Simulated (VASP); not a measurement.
# NiPt (P4/mmm) in VASP: further runs

The runs below take NiPt through single point, with PBEsol.

Program: VASP 6.6.1. These are calculated values, not measurements. Logs are shortened: lines on timing, memory, paths and dates and some standing lists are left out, and cuts for length are marked.

**1. The structure**

Symmetry: P4/mmm, No. 123, tetragonal system. Conventional cell: a = 2.680 Å, b = 2.680 Å, c = 3.575 Å, α = 90.00°, β = 90.00°, γ = 90.00°. Ni (site symmetry 4/mmm) is surrounded by 8 Pt at 2.61 Å and 4 Ni at 2.68 Å. Pt (site symmetry 4/mmm) is surrounded by 8 Ni at 2.61 Å and 4 Pt at 2.68 Å.

The cell comes from a database or a generator and needn't be the stable form of this composition.

**2. Single point, PBEsol, collinear spin, typed start**

File INCAR:

```
SYSTEM = NiPt
ALGO = Normal
EDIFF = 1E-6
ENCUT = 520
GGA = PS
ISIF = 2
ISMEAR = 0
ISPIN = 2
LASPH = .TRUE.
LCHARG = .TRUE.
LELF = .TRUE.
LMAXMIX = 4
LORBIT = 11
LREAL = .FALSE.
LVHAR = .TRUE.
LWAVE = .FALSE.
MAGMOM = 0.57 0.25
NBANDS = 21
NELM = 150
PREC = Accurate
SIGMA = 0.1
```

File KPOINTS:

```
k-points
0
G
  16 16 12
  0 0 0
```

File POSCAR:

```
NiPt
1.0
    2.6801232850      0.0000000000      0.0000000000
    0.0000000000      2.6801232850      0.0000000000
    0.0000000000      0.0000000000      3.5752389485
Ni Pt
1 1
Direct
    0.5000000000      0.5000000000      0.5000000000
    0.0000000000      0.0000000000      0.0000000000
```

Potentials or basis: VASP PAW PBE potentials, release 64 (Ni, Pt).

Started as:

```bash
cat potpaw_PBE.64/Ni/POTCAR potpaw_PBE.64/Pt/POTCAR > POTCAR
mpirun -np 1 vasp_std > vasp.out
```

OUTCAR:

```text
SYSTEM = NiPt
   EDIFF = 1E-6
   ENCUT = 520
   GGA = PS
   ISIF = 2
   ISMEAR = 0
   ISPIN = 2
   LASPH = .TRUE.
   LORBIT = 11
   LREAL = .FALSE.
   NELM = 150
   PREC = Accurate

 ion  position               nearest neighbor table
   1  0.500  0.500  0.500-   2 2.61   2 2.61   2 2.61   2 2.61   2 2.61   2 2.61   2 2.61   2 2.61

   2  0.000  0.000  0.000-   1 2.61   1 2.61   1 2.61   1 2.61   1 2.61   1 2.61   1 2.61   1 2.61

  LATTYP: Found a simple tetragonal cell.
 ALAT       =     2.6801232850
 C/A-ratio  =     1.3339830181

  Lattice vectors:

 A1 = (   2.6801232850,   0.0000000000,   0.0000000000)
 A2 = (   0.0000000000,   2.6801232850,   0.0000000000)
 A3 = (   0.0000000000,   0.0000000000,   3.5752389485)

Analysis of symmetry for initial positions (statically):
=====================================================================
 Subroutine PRICEL returns:
 Original cell was already a primitive cell.

 Routine SETGRP: Setting up the symmetry group for a
 simple tetragonal supercell.

 Subroutine GETGRP returns: Found 16 space group operations
 (whereof 16 operations were pure point group operations)
 out of a pool of 16 trial point group operations.

The static configuration has the point symmetry D_4h.

Analysis of symmetry for dynamics (positions and initial velocities):
=====================================================================
 Subroutine PRICEL returns:
 Original cell was already a primitive cell.

 Routine SETGRP: Setting up the symmetry group for a
 simple tetragonal supercell.

 Subroutine GETGRP returns: Found 16 space group operations
 (whereof 16 operations were pure point group operations)
 out of a pool of 16 trial point group operations.

The dynamic configuration has the point symmetry D_4h.

Analysis of structural, dynamic, and magnetic symmetry:
=====================================================================
 Subroutine PRICEL returns:
 Original cell was already a primitive cell.

 Routine SETGRP: Setting up the symmetry group for a
 simple tetragonal supercell.

 Subroutine GETGRP returns: Found 16 space group operations
 (whereof 16 operations were pure point group operations)
 out of a pool of 16 trial point group operations.

The overall configuration has the point symmetry D_4h.

 Subroutine INISYM returns: Found 16 space group operations
 (whereof 16 operations are pure point group operations),
 and found     1 'primitive' translations

[... 111 lines left out ...]
   IALGO  =     38    algorithm
   IMIX   =      4    mixing-type and parameters
     AMIX     =   0.40;   BMIX     =  1.00
     AMIX_MAG =   1.60;   BMIX_MAG =  1.00
  volume/ion in A,a.u.               =      12.84        86.65
  Fermi-wavevector in a.u.,A,eV,Ry     =   1.506191  2.846288 30.866318  2.268610
  Thomas-Fermi vector in A             =   2.616941
   LORBIT       =     11    0 simple, 1 ext, 2 COOP (PROOUT), +10 PAW based schemes
   GGA     = PS    functional components
   LHFCALC =     F    Hartree Fock is set to
   AEXX    =    0.0000 exact exchange contribution
   IVDW    =     0    specifies the selected vdW correction
   LEPSILON=     F    determine dielectric tensor
   LRPA    =     F    only Hartree local field effects (RPA)
 spin polarized calculation
 Gauss-broadening in eV      SIGMA  =   0.10
  energy-cutoff  :      520.00
  volume of cell :       25.68
 maximum number of plane-waves:       708
 NGX is ok and might be reduce to    20
   NGX =  9   NGY =  9   NGZ = 13

 number of electron      19.9999995 magnetization       0.9784161

 Free energy of the ion-electron system (eV)
  ---------------------------------------------------
  ext. energy  EPLUGINS =         0.00000000
  ---------------------------------------------------
  free energy    TOTEN  =       -13.28664296 eV

  energy without entropy =      -13.27105898  energy(sigma->0) =      -13.27885097

 E-fermi :  10.4729     XC(G=0): -13.6001

 val. band max:       10.4717092002   @ k =   0.4375   0.0625   0.3333
 cond. band min:      10.4745349194   @ k =   0.4375   0.3125   0.0000
 fundamental gap:      0.0028257192
 Fermi energy:        10.4728725088

 spin component 1

 k-point     1 :       0.0000    0.0000    0.0000
  band No.  band energies     occupation
      1       0.5382      1.00000
      2       4.1615      1.00000
      3       4.2314      1.00000
      4       7.3254      1.00000
      5       7.3254      1.00000
      6       8.2003      1.00000
[... 565 lines left out ...]
     20      34.9621      0.00000
     21      36.1382      0.00000

 [... further k-points ...]

 spin component 2

 k-point     1 :       0.0000    0.0000    0.0000
  band No.  band energies     occupation
      1       0.5707      1.00000
      2       4.3535      1.00000
      3       4.3949      1.00000
      4       7.8013      1.00000
      5       7.8013      1.00000
      6       8.7068      1.00000
[... 565 lines left out ...]
     20      35.0721      0.00000
     21      36.1517      0.00000

 [... further k-points ...]
[... 5 lines left out ...]
  --------------------------------------------------------------------------------------
  -------------------------------------------------------------------------------------
  Total       -0.0269021     -0.0269021     -0.0294810      0.0000000      0.0000000     -0.0000000
  in kB       -1.6783462     -1.6783462     -1.8392401      0.0000000      0.0000000     -0.0000000
  external PRESSURE =      -1.7319775 kB  Pullay stress =       0.0000000 kB

 VOLUME and BASIS-vectors are now :
 -----------------------------------------------------------------------------
  energy-cutoff  :      520.00
  volume of cell :       25.68
      direct lattice vectors                 reciprocal lattice vectors
     2.680123285  0.000000000  0.000000000     0.373117164  0.000000000  0.000000000
     0.000000000  2.680123285  0.000000000     0.000000000  0.373117164  0.000000000
     0.000000000  0.000000000  3.575238949     0.000000000  0.000000000  0.279701585

 POSITION                                       TOTAL-FORCE (eV/Angst)
 -----------------------------------------------------------------------------------
      1.34006      1.34006      1.78762         0.000000      0.000000      0.000000
      0.00000      0.00000      0.00000         0.000000      0.000000      0.000000
 -----------------------------------------------------------------------------------
    total drift:                               -0.000000      0.000000      0.000000

  FREE ENERGIE OF THE ION-ELECTRON SYSTEM (eV)
  ---------------------------------------------------
  free  energy   TOTEN  =       -13.2866429577 eV

  energy  without entropy=      -13.2710589779  energy(sigma->0) =      -13.27885097

 total charge

# of ion       s       p       d       tot
------------------------------------------
    1        0.448   0.487   8.326   9.262
    2        0.708   0.669   8.054   9.431
--------------------------------------------------
tot          1.156   1.157  16.380  18.693

 magnetization (x)

# of ion       s       p       d       tot
------------------------------------------
    1       -0.003  -0.008   0.675   0.664
    2       -0.004  -0.020   0.341   0.317
--------------------------------------------------
tot         -0.007  -0.028   1.016   0.981
```

Run time: 2.5 min. Hardware: 1 thread of AMD EPYC 9R14 (Zen 4), shared host; peak memory 0.33 GiB.

What came out:

| Quantity | Value |
| --- | --- |
| Free energy | -13.2866 eV |
| Pressure | -0.2 GPa |
| Band gap on the k mesh | none (metal or under the smearing width) |
| Net moment | 0.98 μB per cell |
| Site moments | Ni +0.66; Pt +0.32 μB |
| Valence electrons inside the program's atomic spheres | Ni 9.26; Pt 9.43 |

Caveat: the PAW data sets were made with another functional, which shifts forces and pressure a little.

**3. Single point, PBEsol, collinear spin, typed start (strain along c alone, the other axes held, atoms relaxed: +2.0 %)**

File INCAR:

```
SYSTEM = NiPt
PREC = Accurate ; ENCUT = 520
EDIFF = 1E-6 ; ISMEAR = 0
SIGMA = 0.1 ; LREAL = .False.
LASPH = .True. ; NELM = 150
ALGO = Normal ; ISIF = 2
LWAVE = .False. ; LCHARG = .True.
ISPIN = 2 ; MAGMOM = 0.77 0.36
LORBIT = 11 ; LMAXMIX = 4
GGA = PS ; LELF = .True.
LVHAR = .True. ; NBANDS = 21
```

File KPOINTS:

```
Automatic mesh
0
Gamma
  16 16 12
  0 0 0
```

Changes to POSCAR since step 2:

```diff
@@ -4,3 +4,3 @@
     0.0000000000      2.6801232850      0.0000000000
-    0.0000000000      0.0000000000      3.5752389485
+    0.0000000000      0.0000000000      3.6467437275
 Ni Pt
```

Potentials or basis: VASP PAW PBE potentials, release 64 (Ni, Pt).

Started as:

```bash
cat potpaw_PBE.64/Ni/POTCAR potpaw_PBE.64/Pt/POTCAR > POTCAR
mpirun -np 1 vasp_std > vasp.out
```

OUTCAR:

```text
SYSTEM = NiPt
   PREC = Accurate
   ENCUT = 520
   EDIFF = 1E-6
   ISMEAR = 0
   LREAL = .False.
   LASPH = .True.
   NELM = 150
   ISIF = 2
   ISPIN = 2
   LORBIT = 11
   GGA = PS

 ion  position               nearest neighbor table
   1  0.500  0.500  0.500-   2 2.63   2 2.63   2 2.63   2 2.63   2 2.63   2 2.63   2 2.63   2 2.63

   2  0.000  0.000  0.000-   1 2.63   1 2.63   1 2.63   1 2.63   1 2.63   1 2.63   1 2.63   1 2.63

  LATTYP: Found a simple tetragonal cell.
 ALAT       =     2.6801232850
 C/A-ratio  =     1.3606626784

  Lattice vectors:

 A1 = (   2.6801232850,   0.0000000000,   0.0000000000)
 A2 = (   0.0000000000,   2.6801232850,   0.0000000000)
 A3 = (   0.0000000000,   0.0000000000,   3.6467437275)

Analysis of symmetry for initial positions (statically):
=====================================================================
 Subroutine PRICEL returns:
 Original cell was already a primitive cell.

 Routine SETGRP: Setting up the symmetry group for a
 simple tetragonal supercell.

 Subroutine GETGRP returns: Found 16 space group operations
 (whereof 16 operations were pure point group operations)
 out of a pool of 16 trial point group operations.

The static configuration has the point symmetry D_4h.

Analysis of symmetry for dynamics (positions and initial velocities):
=====================================================================
 Subroutine PRICEL returns:
 Original cell was already a primitive cell.

 Routine SETGRP: Setting up the symmetry group for a
 simple tetragonal supercell.

 Subroutine GETGRP returns: Found 16 space group operations
 (whereof 16 operations were pure point group operations)
 out of a pool of 16 trial point group operations.

The dynamic configuration has the point symmetry D_4h.

Analysis of structural, dynamic, and magnetic symmetry:
=====================================================================
 Subroutine PRICEL returns:
 Original cell was already a primitive cell.

 Routine SETGRP: Setting up the symmetry group for a
[... 151 lines left out ...]
  ---------------------------------------------------
  free energy    TOTEN  =       -13.27642878 eV

  energy without entropy =      -13.26076603  energy(sigma->0) =      -13.26859740

 E-fermi :  10.1509     XC(G=0): -13.4815

 val. band max:       10.1493820134   @ k =   0.3125   0.3125   0.2500
 cond. band min:      10.1510103700   @ k =   0.5000   0.4375   0.2500
 fundamental gap:      0.0016283566
 Fermi energy:        10.1509018383

 spin component 1

 k-point     1 :       0.0000    0.0000    0.0000
  band No.  band energies     occupation
      1       0.3844      1.00000
      2       3.9683      1.00000
      3       4.0429      1.00000
      4       7.1079      1.00000
      5       7.1079      1.00000
      6       7.8307      1.00000
[... 565 lines left out ...]
     20      34.3178      0.00000
     21      35.4596      0.00000

 [... further k-points ...]

 spin component 2

 k-point     1 :       0.0000    0.0000    0.0000
  band No.  band energies     occupation
      1       0.4154      1.00000
      2       4.1620      1.00000
      3       4.2098      1.00000
      4       7.6006      1.00000
      5       7.6006      1.00000
      6       8.3729      1.00000
[... 565 lines left out ...]
     20      34.4227      0.00000
     21      35.5050      0.00000

 [... further k-points ...]

------------------------ aborting loop because EDIFF is reached ----------------------------------------

  FORCE on cell =-STRESS in cart. coord.  units (eV):
  Direction    XX          YY          ZZ          XY          YZ          ZX
  --------------------------------------------------------------------------------------
  -------------------------------------------------------------------------------------
  Total       -0.6689408     -0.6689408     -1.0234088      0.0000000     -0.0000000      0.0000000
  in kB      -40.9150843    -40.9150843    -62.5957645      0.0000000     -0.0000000      0.0000000
  external PRESSURE =     -48.1419777 kB  Pullay stress =       0.0000000 kB

 VOLUME and BASIS-vectors are now :
 -----------------------------------------------------------------------------
  energy-cutoff  :      520.00
  volume of cell :       26.19
      direct lattice vectors                 reciprocal lattice vectors
     2.680123285  0.000000000  0.000000000     0.373117164  0.000000000  0.000000000
     0.000000000  2.680123285  0.000000000     0.000000000  0.373117164  0.000000000
     0.000000000  0.000000000  3.646743728     0.000000000  0.000000000  0.274217240

 POSITION                                       TOTAL-FORCE (eV/Angst)
 -----------------------------------------------------------------------------------
      1.34006      1.34006      1.82337         0.000000      0.000000      0.000000
      0.00000      0.00000      0.00000         0.000000      0.000000      0.000000
 -----------------------------------------------------------------------------------
    total drift:                               -0.000000      0.000000      0.000000

  FREE ENERGIE OF THE ION-ELECTRON SYSTEM (eV)
  ---------------------------------------------------
  free  energy   TOTEN  =       -13.2764287809 eV

  energy  without entropy=      -13.2607660256  energy(sigma->0) =      -13.26859740

 total charge

# of ion       s       p       d       tot
------------------------------------------
    1        0.438   0.466   8.310   9.214
    2        0.700   0.649   8.043   9.392
--------------------------------------------------
tot          1.138   1.115  16.353  18.606

 magnetization (x)

# of ion       s       p       d       tot
------------------------------------------
    1       -0.003  -0.009   0.707   0.695
    2       -0.004  -0.020   0.346   0.322
--------------------------------------------------
tot         -0.007  -0.029   1.053   1.017
```

OSZICAR:

```text
N       E                     dE             d eps       ncg     rms          rms(c)
DAV:   1     0.106406566444E+03    0.10641E+03   -0.90235E+03 27708   0.111E+03
DAV:   2    -0.981075723797E+01   -0.11622E+03   -0.10695E+03 27495   0.242E+02
DAV:   3    -0.148198786796E+02   -0.50091E+01   -0.48475E+01 30496   0.532E+01
DAV:   4    -0.148826360706E+02   -0.62757E-01   -0.62709E-01 30554   0.538E+00
DAV:   5    -0.148841133390E+02   -0.14773E-02   -0.14772E-02 31456   0.893E-01    0.174E+01
DAV:   6    -0.165620551759E+02   -0.16779E+01   -0.12043E+01 30424   0.770E+01    0.201E+01
DAV:   7    -0.133563361974E+02    0.32057E+01   -0.59810E+00 33963   0.679E+01    0.659E+00
DAV:   8    -0.132887161815E+02    0.67620E-01   -0.25285E-01 37509   0.638E+00    0.233E+00
DAV:   9    -0.132772855231E+02    0.11431E-01   -0.17623E-02 40028   0.190E+00    0.751E-01
DAV:  10    -0.132765569064E+02    0.72862E-03   -0.14644E-03 36341   0.488E-01    0.298E-01
DAV:  11    -0.132764526715E+02    0.10423E-03   -0.32031E-04 35155   0.237E-01    0.121E-01
DAV:  12    -0.132764296918E+02    0.22980E-04   -0.85861E-05 39288   0.157E-01    0.536E-02
DAV:  13    -0.132764296820E+02    0.97659E-08   -0.10642E-05 34756   0.556E-02    0.227E-02
DAV:  14    -0.132764287809E+02    0.90110E-06   -0.93769E-07 17746   0.129E-02
   1 F= -.13276429E+02 E0= -.13268597E+02  d E =-.156628E-01  mag=     1.0112
```

It took 2.6 min on 1 thread of AMD EPYC 9R14 (Zen 4), shared host; peak memory 0.33 GiB.

What came out:

```
Free energy                                           : -13.2764 eV
Pressure                                              : -4.8 GPa
Band gap on the k mesh                                : none (metal or under the smearing width)
Net moment                                            : 1.01 μB per cell
Site moments                                          : Ni +0.69; Pt +0.32 μB
Valence electrons inside the program's atomic spheres : Ni 9.21; Pt 9.39
```

Levels at points of the mesh, in eV from the Fermi level:
Spin up:
```csv
k point,band 9,band 10,band 11,band 12,band 13,band 14
"(0.00, 0.00, 0.00)",-0.17,-0.09,-0.09,2.54,10.27,12.08
"(0.50, 0.00, 0.00)",-1.64,-1.40,0.38,2.49,10.63,11.00
"(0.50, 0.50, 0.00)",-0.10,0.93,1.77,1.77,8.21,10.01
"(0.00, 0.00, 0.50)",-1.79,-1.79,-1.19,-0.57,16.00,16.19
"(0.50, 0.00, 0.50)",-0.44,-0.35,-0.11,-0.09,5.18,6.91
"(0.50, 0.50, 0.50)",-0.66,0.94,7.16,7.16,7.37,8.68
```
Spin down:
```csv
k point,band 7,band 8,band 9,band 10,band 11,band 12,band 13,band 14
"(0.00, 0.00, 0.00)",-1.00,-0.70,0.27,0.57,0.57,2.57,10.45,12.14
"(0.50, 0.00, 0.00)",-2.04,-1.14,-1.07,-0.76,0.90,2.68,10.76,11.23
"(0.50, 0.50, 0.00)",0.41,0.58,0.58,1.18,1.78,1.78,8.44,10.21
"(0.00, 0.00, 0.50)",-1.75,-1.30,-0.93,-0.93,-0.43,-0.34,16.12,16.25
"(0.50, 0.00, 0.50)",-0.45,-0.34,-0.08,0.21,0.41,0.44,5.50,7.14
"(0.50, 0.50, 0.50)",-1.24,-0.91,0.01,1.19,7.38,7.38,7.54,8.91
```

Caveat: the PAW data sets were made with another functional, which shifts forces and pressure a little.
